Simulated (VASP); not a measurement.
# Co3W (Pm-3m) in VASP: notebook

Runs on Co3W. Level: r2SCAN. Tasks: single point.

Everything below comes from runs of VASP 6.6.1. Logs are shortened: lines on timing, memory, paths and dates and some standing lists are left out, and cuts for length are marked.

## Step 1: The cell of the first run

The structure is cubic, space group Pm-3m (No. 221). Conventional cell: a = 3.565 Å, b = 3.565 Å, c = 3.565 Å, α = 90.00°, β = 90.00°, γ = 90.00°. Co (site symmetry 4/mmm) has 8 Co at 2.52 Å and 4 W at 2.52 Å within 3.3 Å. W (site symmetry m-3m) has 12 Co at 2.52 Å within 3.3 Å.

## Step 2: Single point, r2SCAN, collinear spin, ferrimagnetic start

POSCAR

```
Co3W
1.0
    3.5646625004      0.0000000000      0.0000000000
    0.0000000000      3.5646625004      0.0000000000
    0.0000000000      0.0000000000      3.5646625004
Co W
3 1
Direct
    0.5000000000      0.5000000000      0.0000000000
    0.5000000000      0.0000000000      0.5000000000
    0.0000000000      0.5000000000      0.5000000000
    0.0000000000      0.0000000000      0.0000000000
```

INCAR.step1

```
SYSTEM = Co3W
PREC     = Accurate       ! precision mode
ENCUT    = 660            ! plane-wave cutoff, eV
ISMEAR   = 0              ! smearing method
SIGMA    = 0.1            ! smearing width, eV
LREAL    = .False.        ! projectors in reciprocal space
LASPH    = .True.         ! aspherical terms in the spheres
NELM     = 200            ! most SCF steps
ISPIN    = 2              ! spin polarisation
MAGMOM   = -0.54 -0.54 -0.54 0.21 ! initial moments
LMAXMIX  = 4              ! l up to which the mixer works
NBANDS   = 32             ! bands
GGA      = PE             ! functional
ALGO     = Normal         ! electronic algorithm
EDIFF    = 1E-5           ! SCF threshold, eV
LWAVE    = .True.         ! write WAVECAR
LCHARG   = .False.        ! write CHGCAR
GGA_COMPAT= .False.
```

INCAR.step2

```
SYSTEM = Co3W
PREC     = Accurate       ! precision mode
ENCUT    = 660            ! plane-wave cutoff, eV
EDIFF    = 1E-6           ! SCF threshold, eV
ISMEAR   = 0              ! smearing method
SIGMA    = 0.1            ! smearing width, eV
LREAL    = .False.        ! projectors in reciprocal space
LASPH    = .True.         ! aspherical terms in the spheres
NELM     = 200            ! most SCF steps
ALGO     = Normal         ! electronic algorithm
ISIF     = 2              ! what is computed and relaxed
LWAVE    = .False.        ! write WAVECAR
LCHARG   = .False.        ! write CHGCAR
ISPIN    = 2              ! spin polarisation
MAGMOM   = -0.54 -0.54 -0.54 0.21 ! initial moments
LORBIT   = 11             ! projections on sites
LMAXMIX  = 4              ! l up to which the mixer works
METAGGA  = R2SCAN         ! meta-GGA
LMIXTAU  = .True.       
NBANDS   = 32             ! bands
ISTART   = 1            
GGA_COMPAT= .False.
```

KPOINTS

```
regular mesh
0
Gamma
  12 12 12
  0 0 0
```

Potentials or basis: VASP PAW PBE potentials, release 64 (Co, W_sv).

On the command line:

```bash
cat potpaw_PBE.64/Co/POTCAR potpaw_PBE.64/W_sv/POTCAR > POTCAR
cp INCAR.step1 INCAR
mpirun -np 1 vasp_std > vasp.out
cp INCAR.step2 INCAR
mpirun -np 1 vasp_std > vasp.out
```

OUTCAR:

```text
SYSTEM = Co3W
   PREC = Accurate
   ENCUT = 660
   EDIFF = 1E-6
   ISMEAR = 0
   LREAL = .False.
   LASPH = .True.
   NELM = 200
   ISIF = 2
   ISPIN = 2
   LORBIT = 11
   METAGGA = R2SCAN
   ISTART = 1

 ion  position               nearest neighbor table
   1  0.500  0.500  0.000-   2 2.52   3 2.52   4 2.52   2 2.52   3 2.52   2 2.52   4 2.52   2 2.52
                             3 2.52   4 2.52   3 2.52   4 2.52
   2  0.500  0.000  0.500-   1 2.52   3 2.52   4 2.52   1 2.52   4 2.52   1 2.52   3 2.52   1 2.52
                             3 2.52   4 2.52   4 2.52   3 2.52
   3  0.000  0.500  0.500-   1 2.52   2 2.52   4 2.52   1 2.52   4 2.52   2 2.52   4 2.52   4 2.52
                             1 2.52   2 2.52   1 2.52   2 2.52
   4  0.000  0.000  0.000-   1 2.52   2 2.52   3 2.52   2 2.52   3 2.52   1 2.52   3 2.52   3 2.52
                             1 2.52   2 2.52   2 2.52   1 2.52

  LATTYP: Found a simple cubic cell.
 ALAT       =     3.5646625004

  Lattice vectors:

 A1 = (   3.5646625004,   0.0000000000,   0.0000000000)
 A2 = (   0.0000000000,   3.5646625004,   0.0000000000)
 A3 = (   0.0000000000,   0.0000000000,   3.5646625004)

Analysis of symmetry for initial positions (statically):
=====================================================================
 Subroutine PRICEL returns:
 Original cell was already a primitive cell.

 Routine SETGRP: Setting up the symmetry group for a
 simple cubic supercell.

 Subroutine GETGRP returns: Found 48 space group operations
 (whereof 48 operations were pure point group operations)
 out of a pool of 48 trial point group operations.

The static configuration has the point symmetry O_h .

Analysis of symmetry for dynamics (positions and initial velocities):
=====================================================================
 Subroutine PRICEL returns:
 Original cell was already a primitive cell.

 Routine SETGRP: Setting up the symmetry group for a
 simple cubic supercell.

 Subroutine GETGRP returns: Found 48 space group operations
 (whereof 48 operations were pure point group operations)
 out of a pool of 48 trial point group operations.

The dynamic configuration has the point symmetry O_h .

Analysis of structural, dynamic, and magnetic symmetry:
=====================================================================
 Subroutine PRICEL returns:
 Original cell was already a primitive cell.

 Routine SETGRP: Setting up the symmetry group for a
 simple cubic supercell.

 Subroutine GETGRP returns: Found 48 space group operations
 (whereof 48 operations were pure point group operations)
 out of a pool of 48 trial point group operations.

The overall configuration has the point symmetry O_h .

 Subroutine INISYM returns: Found 48 space group operations
 (whereof 48 operations are pure point group operations),
 and found     1 'primitive' translations

----------------------------------------------------------------------------------------

                                     Primitive cell

  volume of cell :      45.2955

  direct lattice vectors                    reciprocal lattice vectors
     3.564662500  0.000000000  0.000000000     0.280531467  0.000000000  0.000000000
     0.000000000  3.564662500  0.000000000     0.000000000  0.280531467  0.000000000
     0.000000000  0.000000000  3.564662500     0.000000000  0.000000000  0.280531467

  length of vectors
     3.564662500  3.564662500  3.564662500     0.280531467  0.280531467  0.280531467

  position of ions in fractional coordinates (direct lattice)
     0.500000000  0.500000000  0.000000000
     0.500000000  0.000000000  0.500000000
     0.000000000  0.500000000  0.500000000
     0.000000000  0.000000000  0.000000000

  ion indices of the primitive-cell ions
   primitive index   ion index
                 1           1
                 2           2
                 3           3
                 4           4

----------------------------------------------------------------------------------------

 KPOINTS: regular mesh

Automatic generation of k-mesh.
 Grid dimensions read from file:
 generate k-points for:   12   12   12

 Generating k-lattice:

  Cartesian coordinates                     Fractional coordinates (reciprocal lattice)
     0.023377622  0.000000000  0.000000000     0.083333333  0.000000000  0.000000000
     0.000000000  0.023377622  0.000000000     0.000000000  0.083333333  0.000000000
     0.000000000  0.000000000  0.023377622     0.000000000  0.000000000  0.083333333

  Length of vectors
     0.023377622  0.023377622  0.023377622

  Shift w.r.t. Gamma in fractional coordinates (k-lattice)
     0.000000000  0.000000000  0.000000000

 Subroutine IBZKPT returns following result:
 ===========================================

 Found     84 irreducible k-points:

 Following reciprocal coordinates:
            Coordinates               Weight
  0.000000  0.000000  0.000000      1.000000
  0.083333  0.000000  0.000000      6.000000
  0.166667  0.000000  0.000000      6.000000
  0.250000  0.000000  0.000000      6.000000
  0.333333  0.000000  0.000000      6.000000
  0.416667  0.000000  0.000000      6.000000
[... 16 lines left out ...]
  0.333333  0.333333  0.000000     12.000000
  0.416667  0.333333  0.000000     24.000000
 [... further k-points ...]
   k-points           NKPTS =     84   k-points in BZ     NKDIM =     84   number of bands    NBANDS=     32
   number of dos      NEDOS =    301   number of ions     NIONS =      4
   total plane-waves  NPLWV =  27000
   dimension x,y,z NGX =    30 NGY =   30 NGZ =   30
   dimension x,y,z NGXF=    60 NGYF=   60 NGZF=   60
   ions per type =               3   1
   NGX,Y,Z   is equivalent  to a cutoff of  13.99, 13.99, 13.99 a.u.
   NGXF,Y,Z  is equivalent  to a cutoff of  27.98, 27.98, 27.98 a.u.
 SYSTEM =  Co3W
   PREC   = accura    normal or accurate (medium, high low for compatibility)
   ISTART =      1    job   : 0-new  1-cont  2-samecut
   ICHARG =      0    charge: 1-file 2-atom 10-const
   ISPIN  =      2    spin polarized calculation?
   LNONCOLLINEAR =      F non collinear calculations
   LSORBIT =      F    spin-orbit coupling
   LASPH  =      T    aspherical Exc in radial PAW
   ENCUT  =  660.0 eV  48.51 Ry    6.96 a.u.   7.47  7.47  7.47*2*pi/ulx,y,z
   NELM   =    200;   NELMIN=  2; NELMDL=  0     # of ELM steps
   EDIFF  = 0.1E-05   stopping-criterion for ELM
   LREAL  =      F    real-space projection
   EDIFFG = 0.1E-04   stopping-criterion for IOM
   NSW    =      0    number of steps for IOM
   IBRION =     -1    ionic relax: 0-MD 1-quasi-New 2-CG
   NFREE  =      0    steps in history (QN), initial steepest desc. (CG)
   ISIF   =      2    stress and relaxation
   ISYM   =      2    0-nonsym 1-usesym 2-fastsym
   POTIM  = 0.5000    time-step for ionic-motion
   TEBEG  =    0.0;   TEEND  =   0.0 temperature during run
   PSTRESS=    0.0 pullay stress
   NELECT =      41.0000    total number of electrons
   NUPDOWN=      -1.0000    fix difference up-down
   EMIN   =  10.00;   EMAX   =-10.00  energy-range for DOS
   EFERMI =   0.00;   METHOD = LEGACY
   ISMEAR =     0;   SIGMA  =   0.10  broadening in eV -4-tet -1-fermi 0-gaus
   EFERMI_NEDOS =   21; number of points for ismear=-14 and -15
   IALGO  =     38    algorithm
   IMIX   =      4    mixing-type and parameters
     AMIX     =   0.40;   BMIX     =  1.00
     AMIX_MAG =   1.60;   BMIX_MAG =  1.00
  volume/ion in A,a.u.               =      11.32        76.42
  Fermi-wavevector in a.u.,A,eV,Ry     =   1.583620  2.992608 34.121411  2.507853
  Thomas-Fermi vector in A             =   2.683363
   LORBIT       =     11    0 simple, 1 ext, 2 COOP (PROOUT), +10 PAW based schemes
   METAGGA = R2SCAN    functional components
   LHFCALC =     F    Hartree Fock is set to
   AEXX    =    0.0000 exact exchange contribution
   IVDW    =     0    specifies the selected vdW correction
   LEPSILON=     F    determine dielectric tensor
   LRPA    =     F    only Hartree local field effects (RPA)
 spin polarized calculation
 Gauss-broadening in eV      SIGMA  =   0.10
  energy-cutoff  :      660.00
  volume of cell :       45.30
 maximum number of plane-waves:      1777
 NGX is ok and might be reduce to    30
   NGX = 15   NGY = 15   NGZ = 15

 number of electron      40.9999983 magnetization      -1.0147743

 Free energy of the ion-electron system (eV)
  ---------------------------------------------------
  ext. energy  EPLUGINS =         0.00000000
  ---------------------------------------------------
  free energy    TOTEN  =       -90.48647826 eV

  energy without entropy =      -90.48018701  energy(sigma->0) =      -90.48333264

 E-fermi :  11.5949     XC(G=0): -15.1892

 val. band max:       11.5924385968   @ k =   0.5000   0.5000   0.5000
 cond. band min:      11.6095834042   @ k =   0.4167   0.0833   0.0000
 fundamental gap:      0.0171448074
 Fermi energy:        11.5948588489

 spin component 1

 k-point     1 :       0.0000    0.0000    0.0000
  band No.  band energies     occupation
      1     -65.0768      1.00000
      2     -28.6297      1.00000
      3     -28.6297      1.00000
      4     -28.6297      1.00000
      5       1.3133      1.00000
      6       5.2151      1.00000
[... 24 lines left out ...]
     31      24.4661      0.00000
     32      24.4661      0.00000
[... 774 lines left out ...]
      2     -28.6989      1.00000
      3     -28.6836      1.00000
      4     -28.6349      1.00000
      5       4.9443      1.00000
      6       6.1368      1.00000
[... 24 lines left out ...]
     31      24.5242      0.00000
     32      24.6020      0.00000

 [... further k-points ...]

 spin component 2

 k-point     1 :       0.0000    0.0000    0.0000
  band No.  band energies     occupation
      1     -64.9555      1.00000
      2     -28.4682      1.00000
      3     -28.4682      1.00000
      4     -28.4682      1.00000
      5       1.5594      1.00000
      6       5.1874      1.00000
[... 24 lines left out ...]
     31      24.5213      0.00000
     32      24.5213      0.00000
[... 774 lines left out ...]
      2     -28.5360      1.00000
      3     -28.5210      1.00000
      4     -28.4734      1.00000
      5       5.1468      1.00000
      6       6.3034      1.00000
[... 24 lines left out ...]
     31      24.4542      0.00000
     32      24.5493      0.00000

 [... further k-points ...]

------------------------ aborting loop because EDIFF is reached ----------------------------------------

  FORCE on cell =-STRESS in cart. coord.  units (eV):
  Direction    XX          YY          ZZ          XY          YZ          ZX
  --------------------------------------------------------------------------------------
  -------------------------------------------------------------------------------------
  Total        0.1474407      0.1474407      0.1474407     -0.0000000     -0.0000000      0.0000000
  in kB        5.2152198      5.2152198      5.2152198     -0.0000000     -0.0000000      0.0000000
  external PRESSURE =       5.2152198 kB  Pullay stress =       0.0000000 kB

 VOLUME and BASIS-vectors are now :
 -----------------------------------------------------------------------------
  energy-cutoff  :      660.00
  volume of cell :       45.30
      direct lattice vectors                 reciprocal lattice vectors
     3.564662500  0.000000000  0.000000000     0.280531467  0.000000000  0.000000000
     0.000000000  3.564662500  0.000000000     0.000000000  0.280531467  0.000000000
     0.000000000  0.000000000  3.564662500     0.000000000  0.000000000  0.280531467

 POSITION                                       TOTAL-FORCE (eV/Angst)
 -----------------------------------------------------------------------------------
      1.78233      1.78233      0.00000         0.000000      0.000000      0.000000
      1.78233      0.00000      1.78233         0.000000      0.000000      0.000000
      0.00000      1.78233      1.78233         0.000000      0.000000      0.000000
      0.00000      0.00000      0.00000         0.000000      0.000000      0.000000
 -----------------------------------------------------------------------------------
    total drift:                                0.000000      0.000000     -0.000000

  FREE ENERGIE OF THE ION-ELECTRON SYSTEM (eV)
  ---------------------------------------------------
  free  energy   TOTEN  =       -90.4864782619 eV

  energy  without entropy=      -90.4801870138  energy(sigma->0) =      -90.48333264

 total charge

# of ion       s       p       d       tot
------------------------------------------
    1        0.538   0.636   7.374   8.549
    2        0.538   0.636   7.374   8.549
    3        0.538   0.636   7.374   8.549
    4        2.440   6.349   3.255  12.044
--------------------------------------------------
tot          4.055   8.256  25.378  37.689

 magnetization (x)

# of ion       s       p       d       tot
------------------------------------------
    1        0.007   0.033  -0.498  -0.458
    2        0.007   0.033  -0.498  -0.458
    3        0.007   0.033  -0.498  -0.458
    4        0.007   0.033   0.199   0.240
--------------------------------------------------
tot          0.028   0.133  -1.295  -1.134
```

Wall time 11 min (1 thread of Oxide Virtual Turin-like, shared host); peak memory 0.35 GiB.

What came out:

```yaml
Free_energy: -90.4865 eV
Pressure: 0.5 GPa
Band_gap_on_the_k_mesh: zero (filled and empty bands overlap)
Net_moment: -1.01 μB per cell
Site_moments: Co -0.46; W +0.24 μB
Valence_electrons_inside_the_program's_atomic_spheres: Co 8.55; W 12.04
```

Caveat: the PAW data sets were made with another functional, which shifts forces and pressure a little; spin-orbit coupling is left out, which moves the levels of the heavy elements.

## Step 3: Single point, r2SCAN, collinear spin, ferrimagnetic start (12.00 Å³/atom)

This run uses another cell than the first one, of 12.00 Å³/atom.

POSCAR

```
Co3W
1.0
    3.6345755931      0.0000000000      0.0000000000
    0.0000000000      3.6345755931      0.0000000000
    0.0000000000      0.0000000000      3.6345755931
Co W
3 1
Direct
    0.5000000000      0.5000000000      0.0000000000
    0.5000000000      0.0000000000      0.5000000000
    0.0000000000      0.5000000000      0.5000000000
    0.0000000000      0.0000000000      0.0000000000
```

INCAR.step1

```
PREC = Accurate
ENCUT = 660
ISMEAR = 0
SIGMA = 0.1
LREAL = False
LASPH = True
NELM = 200
ISPIN = 2
MAGMOM = -0.53 -0.53 -0.53 0.2
LMAXMIX = 4
NBANDS = 32
GGA = PE
ALGO = Normal
EDIFF = 1E-5
LWAVE = True
LCHARG = False
GGA_COMPAT = False
```

INCAR.step2

```
PREC = Accurate
ENCUT = 660
EDIFF = 1E-6
ISMEAR = 0
SIGMA = 0.1
LREAL = False
LASPH = True
NELM = 200
ALGO = Normal
ISIF = 2
LWAVE = False
LCHARG = True
ISPIN = 2
MAGMOM = -0.53 -0.53 -0.53 0.2
LORBIT = 11
LMAXMIX = 4
METAGGA = R2SCAN
LMIXTAU = True
LELF = True
LVHAR = True
NBANDS = 32
ISTART = 1
GGA_COMPAT = False
```

KPOINTS

```
Automatic mesh
0
Gamma
  12 12 12
```

Potentials or basis: VASP PAW PBE potentials, release 64 (Co, W_sv).

On the command line:

```bash
cat potpaw_PBE.64/Co/POTCAR potpaw_PBE.64/W_sv/POTCAR > POTCAR
cp INCAR.step1 INCAR
mpirun -np 1 vasp_std > vasp.out
cp INCAR.step2 INCAR
mpirun -np 1 vasp_std > vasp.out
```

Run time: 27 min. Hardware: 1 thread of Oxide Virtual Turin-like, shared host; peak memory 0.36 GiB.

The run converged. Its results:

| Item | Value |
| --- | --- |
| Free energy | -90.3626 eV |
| Pressure | -14.5 GPa |
| Net moment | -1.09 μB per cell |
| Site moments | Co -0.51; W +0.28 μB |
| Valence electrons inside the program's atomic spheres | Co 8.42; W 11.92 |

Levels at points of the mesh, in eV from the Fermi level:
Spin up:
```
           k point  band 17  band 18  band 19  band 20  band 21  band 22  band 23  band 24
(0.00, 0.00, 0.00)     0.14     0.91     0.91     0.91     1.75     1.75     2.33     2.33
(0.50, 0.00, 0.00)    -0.97    -0.73    -0.73    -0.39     0.19     0.19     0.91     0.99
(0.50, 0.50, 0.00)    -1.30    -1.30    -1.19    -0.93    -0.12     0.77     0.77     0.87
(0.50, 0.50, 0.50)    -0.73    -0.31    -0.31    -0.31     0.52     0.52     0.52     1.64
```
Spin down:
```csv
k point,band 19,band 20,band 21,band 22,band 23,band 24
"(0.00, 0.00, 0.00)",-0.48,-0.48,1.53,1.53,2.59,2.59
"(0.50, 0.00, 0.00)",-1.41,-0.74,-0.48,-0.39,-0.39,0.72
"(0.50, 0.50, 0.00)",-1.56,-1.42,-1.42,0.22,0.22,1.10
"(0.50, 0.50, 0.50)",-0.60,-0.56,-0.06,-0.06,-0.06,1.01
```

Caveat: the cell stands under tension; the PAW data sets were made with another functional, which shifts forces and pressure a little; spin-orbit coupling is left out, which moves the levels of the heavy elements.

(Continued in part 2 of 2.)
